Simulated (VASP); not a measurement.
# CSO (R3m) in VASP: further runs

The runs below take CSO through relaxation of cell and atoms, with PBEsol.

Everything below comes from runs of VASP 6.6.1. Logs are shortened: lines on timing, memory, paths and dates and some standing lists are left out, and cuts for length are marked.

## (1) The cell of the first run

Symmetry: R3m, No. 160, trigonal system. The conventional cell has a = 5.390 Å, b = 5.390 Å, c = 5.508 Å, α = 90.00°, β = 90.00°, γ = 120.00°. Within 1.6 Å of C (site symmetry 3m) lie 1 O at 1.17 Å and 1 S at 1.56 Å. Within 2.1 Å of S (site symmetry 3m) lie 1 C at 1.56 Å. Within 1.6 Å of O (site symmetry 3m) lie 1 C at 1.17 Å.

## (2) Relaxation of cell and atoms, PBEsol, target pressure 5 GPa, at which the enthalpy is minimised

Contents of INCAR:

```
SYSTEM = CSO
ALGO     = Normal         ! electronic algorithm
EDIFF    = 1E-7           ! SCF threshold, eV
EDIFFG   = -0.05          ! ionic threshold
ENCUT    = 600            ! plane-wave cutoff, eV
GGA      = PS             ! functional
GGA_COMPAT= .FALSE.      
IBRION   = 2              ! ionic algorithm
ISIF     = 3              ! what is computed and relaxed
ISMEAR   = 0              ! smearing method
LASPH    = .TRUE.         ! aspherical terms in the spheres
LCHARG   = .FALSE.        ! write CHGCAR
LREAL    = .FALSE.        ! projectors in reciprocal space
LWAVE    = .FALSE.        ! write WAVECAR
NELM     = 120            ! most SCF steps
NELMIN   = 4            
NSW      = 80             ! ionic steps
PREC     = Accurate       ! precision mode
PSTRESS  = 50.0         
SIGMA    = 0.1            ! smearing width, eV
```

Contents of KPOINTS:

```
k-points
0
G
  6 6 6
  0 0 0
```

Contents of POSCAR:

```
CSO
1.0
    2.6950566309      1.5559916713      1.8361191614
   -2.6950566309      1.5559916713      1.8361191614
    0.0000000000     -3.1119833426      1.8361191615
C S O
1 1 1
Direct
    0.8002342862      0.8002342862      0.8002342862
    0.5178951081      0.5178951081      0.5178951081
    1.0120706057      1.0120706057      1.0120706057
```

Potentials or basis: VASP PAW PBE potentials, release 64 (C, S, O).

Run with:

```console
cat potpaw_PBE.64/C/POTCAR potpaw_PBE.64/S/POTCAR potpaw_PBE.64/O/POTCAR > POTCAR
mpirun -np 1 vasp_std > vasp.out
```

OUTCAR:

```text
SYSTEM = CSO
   EDIFF = 1E-7
   EDIFFG = -0.05
   ENCUT = 600
   GGA = PS
   IBRION = 2
   ISIF = 3
   ISMEAR = 0
   LASPH = .TRUE.
   LREAL = .FALSE.
   NELM = 120
   NELMIN = 4
   NSW = 80
   PREC = Accurate
   PSTRESS = 50.0

 ion  position               nearest neighbor table
   1  0.800  0.800  0.800-   3 1.17   2 1.56
   2  0.518  0.518  0.518-   1 1.56
   3  0.012  0.012  0.012-   1 1.17

  LATTYP: Found a trigonal (rhomboedric) cell.
 ALAT       =     3.6132774457
 COS(alpha) =    -0.1126617693

  Lattice vectors:

 A1 = (   2.6950566309,   1.5559916713,   1.8361191614)
 A2 = (  -2.6950566309,   1.5559916713,   1.8361191614)
 A3 = (   0.0000000000,  -3.1119833426,   1.8361191615)

Analysis of symmetry for initial positions (statically):
=====================================================================
 Subroutine PRICEL returns:
 Original cell was already a primitive cell.

 Routine SETGRP: Setting up the symmetry group for a
 trigonal (rhombohedral) supercell.

 Subroutine GETGRP returns: Found  6 space group operations
 (whereof  6 operations were pure point group operations)
 out of a pool of 12 trial point group operations.

The static configuration has the point symmetry C_3v.

Analysis of symmetry for dynamics (positions and initial velocities):
=====================================================================
 Subroutine PRICEL returns:
 Original cell was already a primitive cell.

 Routine SETGRP: Setting up the symmetry group for a
 trigonal (rhombohedral) supercell.

 Subroutine GETGRP returns: Found  6 space group operations
 (whereof  6 operations were pure point group operations)
 out of a pool of 12 trial point group operations.

The dynamic configuration has the point symmetry C_3v.

 Subroutine INISYM returns: Found  6 space group operations
 (whereof  6 operations are pure point group operations),
 and found     1 'primitive' translations

----------------------------------------------------------------------------------------

                                     Primitive cell

  volume of cell :      46.1984

  direct lattice vectors                    reciprocal lattice vectors
     2.695056631  1.555991671  1.836119161     0.185524858  0.107112827  0.181542321
    -2.695056631  1.555991671  1.836119161    -0.185524858  0.107112827  0.181542321
     0.000000000 -3.111983343  1.836119162     0.000000000 -0.214225654  0.181542321

  length of vectors
     3.613277446  3.613277446  3.613277446     0.280802858  0.280802858  0.280802858

  position of ions in fractional coordinates (direct lattice)
     0.800234286  0.800234286  0.800234286
     0.517895108  0.517895108  0.517895108
     0.012070606  0.012070606  0.012070606

  ion indices of the primitive-cell ions
   primitive index   ion index
                 1           1
                 2           2
                 3           3

----------------------------------------------------------------------------------------

 KPOINTS: k-points

Automatic generation of k-mesh.
 Grid dimensions read from file:
 generate k-points for:    6    6    6

 Generating k-lattice:

  Cartesian coordinates                     Fractional coordinates (reciprocal lattice)
     0.030920810  0.017852138  0.030257053     0.166666667 -0.000000000  0.000000000
    -0.030920810  0.017852138  0.030257053    -0.000000000  0.166666667  0.000000000
     0.000000000 -0.035704276  0.030257053     0.000000000  0.000000000  0.166666667

  Length of vectors
     0.046800476  0.046800476  0.046800476

  Shift w.r.t. Gamma in fractional coordinates (k-lattice)
     0.000000000  0.000000000  0.000000000

 Subroutine IBZKPT returns following result:
 ===========================================

 Found     32 irreducible k-points:

 Following reciprocal coordinates:
            Coordinates               Weight
  0.000000  0.000000  0.000000      1.000000
  0.166667  0.000000  0.000000      6.000000
  0.333333  0.000000 -0.000000      6.000000
  0.500000  0.000000 -0.000000      3.000000
  0.166667  0.166667 -0.000000      6.000000
  0.333333  0.166667 -0.000000     12.000000
[... 16 lines left out ...]
  0.500000  0.500000  0.166667      6.000000
 -0.333333  0.500000  0.166667     12.000000
 [... further k-points ...]
   k-points           NKPTS =     32   k-points in BZ     NKDIM =     32   number of bands    NBANDS=     12
   number of dos      NEDOS =    301   number of ions     NIONS =      3
   total plane-waves  NPLWV =  27000
   dimension x,y,z NGX =    30 NGY =   30 NGZ =   30
   dimension x,y,z NGXF=    60 NGYF=   60 NGZF=   60
   ions per type =               1   1   1
   NGX,Y,Z   is equivalent  to a cutoff of  13.80, 13.80, 13.80 a.u.
   NGXF,Y,Z  is equivalent  to a cutoff of  27.61, 27.61, 27.61 a.u.
 SYSTEM =  CSO
   PREC   = accura    normal or accurate (medium, high low for compatibility)
   ISTART =      0    job   : 0-new  1-cont  2-samecut
   ICHARG =      2    charge: 1-file 2-atom 10-const
   ISPIN  =      1    spin polarized calculation?
   LNONCOLLINEAR =      F non collinear calculations
   LSORBIT =      F    spin-orbit coupling
   LASPH  =      T    aspherical Exc in radial PAW
   ENCUT  =  600.0 eV  44.10 Ry    6.64 a.u.   7.22  7.22  7.22*2*pi/ulx,y,z
   NELM   =    120;   NELMIN=  4; NELMDL= -5     # of ELM steps
   EDIFF  = 0.1E-06   stopping-criterion for ELM
   LREAL  =      F    real-space projection
   EDIFFG = -.5E-01   stopping-criterion for IOM
   NSW    =     80    number of steps for IOM
   IBRION =      2    ionic relax: 0-MD 1-quasi-New 2-CG
   NFREE  =      1    steps in history (QN), initial steepest desc. (CG)
   ISIF   =      3    stress and relaxation
   ISYM   =      2    0-nonsym 1-usesym 2-fastsym
   POTIM  = 0.5000    time-step for ionic-motion
   TEBEG  =    0.0;   TEEND  =   0.0 temperature during run
   PSTRESS=   50.0 pullay stress
   NELECT =      16.0000    total number of electrons
   NUPDOWN=      -1.0000    fix difference up-down
   EMIN   =  10.00;   EMAX   =-10.00  energy-range for DOS
   EFERMI =   0.00;   METHOD = LEGACY
   ISMEAR =     0;   SIGMA  =   0.10  broadening in eV -4-tet -1-fermi 0-gaus
   EFERMI_NEDOS =   21; number of points for ismear=-14 and -15
   IALGO  =     38    algorithm
   IMIX   =      4    mixing-type and parameters
     AMIX     =   0.40;   BMIX     =  1.00
     AMIX_MAG =   1.60;   BMIX_MAG =  1.00
  volume/ion in A,a.u.               =      15.40       103.92
  Fermi-wavevector in a.u.,A,eV,Ry     =   1.149668  2.172557 17.983313  1.321736
  Thomas-Fermi vector in A             =   2.286336
   LORBIT       =      0    0 simple, 1 ext, 2 COOP (PROOUT), +10 PAW based schemes
   GGA     = PS    functional components
   LHFCALC =     F    Hartree Fock is set to
   AEXX    =    0.0000 exact exchange contribution
   IVDW    =     0    specifies the selected vdW correction
   LEPSILON=     F    determine dielectric tensor
   LRPA    =     F    only Hartree local field effects (RPA)
 conjugate gradient relaxation of ions
 non-spin polarized calculation
 Gauss-broadening in eV      SIGMA  =   0.10
  energy-cutoff  :      600.00
  volume of cell :       46.20
 maximum number of plane-waves:      1565
 NGX is ok and might be reduce to    30
   NGX = 15   NGY = 15   NGZ = 15

--------------------------------------- Ionic step        1  -------------------------------------------

 number of electron      15.9999996 magnetization

 Free energy of the ion-electron system (eV)
  ---------------------------------------------------
  ext. energy  EPLUGINS =         0.00000000
  ---------------------------------------------------
  free energy    TOTEN  =       -20.37883590 eV

  energy without entropy =      -20.37883590  energy(sigma->0) =      -20.37883590

------------------------ aborting loop because EDIFF is reached ----------------------------------------

  FORCE on cell =-STRESS in cart. coord.  units (eV):
  Direction    XX          YY          ZZ          XY          YZ          ZX
  --------------------------------------------------------------------------------------
  -------------------------------------------------------------------------------------
  Total        1.3752944      1.3752944      1.7799379     -0.0000000     -0.0000000      0.0000000
  in kB       47.6956722     47.6956722     61.7288443     -0.0000000     -0.0000000      0.0000000
  external PRESSURE =       2.3733962 kB  Pullay stress =      50.0000000 kB
[... 180 lines left out ...]
  enthalpy is  TOTEN    =       -18.9382137676 eV   P V=        1.4336605153

--------------------------------------- Ionic step        6  -------------------------------------------

 number of electron      15.9999997 magnetization

 Free energy of the ion-electron system (eV)
  ---------------------------------------------------
  ext. energy  EPLUGINS =         0.00000000
  ---------------------------------------------------
  free energy    TOTEN  =       -20.38140427 eV

  energy without entropy =      -20.38140427  energy(sigma->0) =      -20.38140427

 E-fermi :   1.3322     XC(G=0):  -9.2606

 val. band max:        0.8099284591   @ k =   0.5000   0.0000  -0.0000
 cond. band min:       4.7186005478   @ k =   0.0000   0.0000   0.0000
 fundamental gap:      3.9086720887
 Fermi energy:         1.3322185776

 k-point     1 :       0.0000    0.0000    0.0000
  band No.  band energies     occupation
      1     -20.9190      2.00000
      2     -13.2008      2.00000
      3      -6.4783      2.00000
      4      -3.4808      2.00000
      5      -3.4808      2.00000
      6      -3.0635      2.00000
      7       0.3074      2.00000
      8       0.3074      2.00000
      9       4.7186      0.00000
     10       4.7186      0.00000
     11       7.0246      0.00000
     12      10.1792      0.00000
[... 331 lines left out ...]
 k-point    24 :      -0.3333    0.5000    0.1667
  band No.  band energies     occupation
      1     -20.8046      2.00000
      2     -12.9301      2.00000
      3      -6.0214      2.00000
      4      -4.8451      2.00000
      5      -4.2638      2.00000
      6      -3.7808      2.00000
      7      -0.2467      2.00000
      8       0.2614      2.00000
      9       5.6005      0.00000
     10       6.5186      0.00000
     11       8.3285      0.00000
     12      10.0493      0.00000

 [... further k-points ...]

------------------------ aborting loop because EDIFF is reached ----------------------------------------

  FORCE on cell =-STRESS in cart. coord.  units (eV):
  Direction    XX          YY          ZZ          XY          YZ          ZX
  --------------------------------------------------------------------------------------
  -------------------------------------------------------------------------------------
  Total        1.3684693      1.3684693      1.4248404      0.0000000     -0.0000000     -0.0000000
  in kB       47.5029072     47.5029072     49.4596841      0.0000000     -0.0000000     -0.0000000
  external PRESSURE =      -1.8448338 kB  Pullay stress =      50.0000000 kB
[... 18 lines left out ...]
  FREE ENERGIE OF THE ION-ELECTRON SYSTEM (eV)
  ---------------------------------------------------
  free  energy   TOTEN  =       -20.3814042675 eV

  energy  without entropy=      -20.3814042675  energy(sigma->0) =      -20.38140427

  enthalpy is  TOTEN    =       -18.9409984240 eV   P V=        1.4404058435

 reached required accuracy - stopping structural energy minimisation
```

Run time: 2.1 min. Hardware: 1 thread of Intel Xeon 8259CL, shared host; peak memory 0.18 GiB.

What came out:

```
Free energy                                                : -20.3814 eV
Relaxed volume                                             : 15.39 Å³/atom
Relaxed cell                                               : a = 3.612 Å, b = 3.612 Å, c = 3.612 Å, α = 96.47°, β = 96.47°, γ = 96.47°
Space group after relaxing (to 0.1 Å)                      : R3m (No. 160)
Energy change on relaxing (the run minimises the enthalpy) : -0.9 meV/atom
Ionic steps                                                : 6
Pressure after relaxing                                    : 4.8 GPa
Largest force after relaxing                               : 0.038 eV/Å
Band gap on the k mesh                                     : 3.91 eV (least direct gap 4.03 eV)
```

Forces on the atoms (eV/Å):
```
C    0.000  0.000  0.015
S    0.000  0.000 -0.038
O    0.000  0.000  0.022
```

Stress tensor (GPa, compression positive):
```
4.75 0.00 0.00
0.00 4.75 0.00
0.00 0.00 4.95
```

Step by step:
```csv
step,energy change (eV),largest force (eV/Å),pressure (GPa),volume (Å³)
1,0.0000,0.9919,5.24,46.20
2,0.2770,7.3471,-0.16,46.35
3,-0.0042,0.0885,4.43,46.21
4,-0.0041,0.0855,4.47,46.21
5,0.0070,0.5311,6.16,45.94
6,-0.0026,0.0378,4.82,46.16
```

Final structure:
```
CELL_PARAMETERS angstrom
2.69422 1.55551 1.83556
-2.69422 1.55551 1.83556
0.00000 -3.11102 1.83556
ATOMIC_POSITIONS crystal
C 0.79930 0.79930 0.79930
S 0.51826 0.51826 0.51826
O 0.01264 0.01264 0.01264
```

Caveat: the cell is relaxed towards a set pressure, so the run minimises the enthalpy, not the energy; this functional lacks dispersion, which holds the molecules together, so the pressure and a relaxed volume are unreliable; the PAW data sets were made with another functional, which shifts forces and pressure a little; the relaxation stopped at a loose force limit of 0.05 eV/Å, so its end isn't a converged minimum.

## (3) Relaxation of cell and atoms, PBEsol, target pressure 5 GPa, at which the enthalpy is minimised

Contents of INCAR:

```
  PREC = Accurate
  ENCUT = 600
  EDIFF = 1E-7
  ISMEAR = 0
  SIGMA = 0.01
  LREAL = False
  LASPH = True
  NELM = 120
  ALGO = Normal
  ISIF = 3
  LWAVE = False
  LCHARG = False
  GGA = PS
  IBRION = 2
  NSW = 80
  EDIFFG = -0.002
  PSTRESS = 50.0
  GGA_COMPAT = False
  NELMIN = 4
```

Contents of KPOINTS:

```
Automatic mesh
0
Gamma
  6 6 6
```

POSCAR is that of step 2.

Potentials or basis: VASP PAW PBE potentials, release 64 (C, S, O).

Run with:

```console
cat potpaw_PBE.64/C/POTCAR potpaw_PBE.64/S/POTCAR potpaw_PBE.64/O/POTCAR > POTCAR
mpirun -np 1 vasp_std > vasp.out
```

It took 5.5 min on 1 thread of Intel Xeon 8259CL, shared host; peak memory 0.18 GiB.

The run converged. Its results:

| Item | Value |
| --- | --- |
| Free energy | -20.3691 eV |
| Relaxed volume | 15.25 Å³/atom |
| Relaxed cell | a = 3.601 Å, b = 3.601 Å, c = 3.601 Å, α = 96.44°, β = 96.44°, γ = 96.44° |
| Space group after relaxing (to 0.1 Å) | R3m (No. 160) |
| Energy change on relaxing (the run minimises the enthalpy) | +3.3 meV/atom |
| Ionic steps | 25 |
| Pressure after relaxing | 5.0 GPa |
| Band gap on the k mesh | 3.87 eV (least direct gap 4.00 eV) |

Step by step:
```
step  energy change (eV)  largest force (eV/Å)  pressure (GPa)  volume (Å³)
   1              0.0000                0.9919            5.24        46.20
   2              0.2770                7.3471           -0.16        46.35
   3             -0.0042                0.0885            4.43        46.21
   4             -0.0041                0.0855            4.47        46.21
   5              0.0070                0.5311            6.16        45.94
   6             -0.0026                0.0378            4.82        46.16
   7              0.0007                0.0433            4.87        46.05
   8              0.0106                0.1304            5.11        45.72
   9              0.0082                0.1048            5.05        45.80
  10              0.0092                0.0497            5.01        45.77
  11              0.0100                0.0098            4.98        45.74
  12              0.0100                0.0049            4.99        45.74
  13              0.0101                0.0026            5.01        45.74
  14              0.0101                0.0025            5.01        45.74
  15              0.0101                0.0024            5.00        45.74
  16              0.0100                0.0026            5.00        45.74
  17              0.0100                0.0065            5.00        45.74
  18              0.0099                0.0144            4.99        45.74
  19              0.0100                0.0097            4.99        45.74
  20              0.0100                0.0095            4.99        45.74
  21              0.0100                0.0091            4.99        45.74
  22              0.0099                0.0084            4.99        45.74
  23              0.0099                0.0070            4.99        45.74
  24              0.0099                0.0041            4.99        45.75
  25              0.0098                0.0015            5.00        45.75
```

Final structure:
```
CELL_PARAMETERS angstrom
2.68556 1.55051 1.83114
-2.68556 1.55051 1.83114
0.00000 -3.10102 1.83114
ATOMIC_POSITIONS crystal
C 0.79937 0.79937 0.79937
S 0.51758 0.51758 0.51758
O 0.01326 0.01326 0.01326
```

Levels at points of the mesh, in eV from the valence-band top:
```tsv
k point	band 4	band 5	band 6	band 7	band 8	band 9	band 10	band 11	band 12
(0.00, 0.00, 0.00)	-4.30	-4.30	-3.87	-0.51	-0.51	3.87	3.87	6.23	9.38
(0.50, 0.00, 0.00)	-5.83	-4.45	-4.32	-1.38	0.00	4.00	5.54	8.82	9.72
(0.50, 0.50, 0.00)	-6.03	-4.55	-4.27	-0.44	-0.37	4.02	5.18	6.77	9.07
(0.50, 0.50, 0.50)	-5.41	-5.41	-5.29	-1.65	-1.65	5.97	5.97	7.02	10.76
```

Caveat: the cell is relaxed towards a set pressure, so the run minimises the enthalpy, not the energy; this functional lacks dispersion, which holds the molecules together, so the pressure and a relaxed volume are unreliable; the PAW data sets were made with another functional, which shifts forces and pressure a little. A k mesh can miss the band edges.
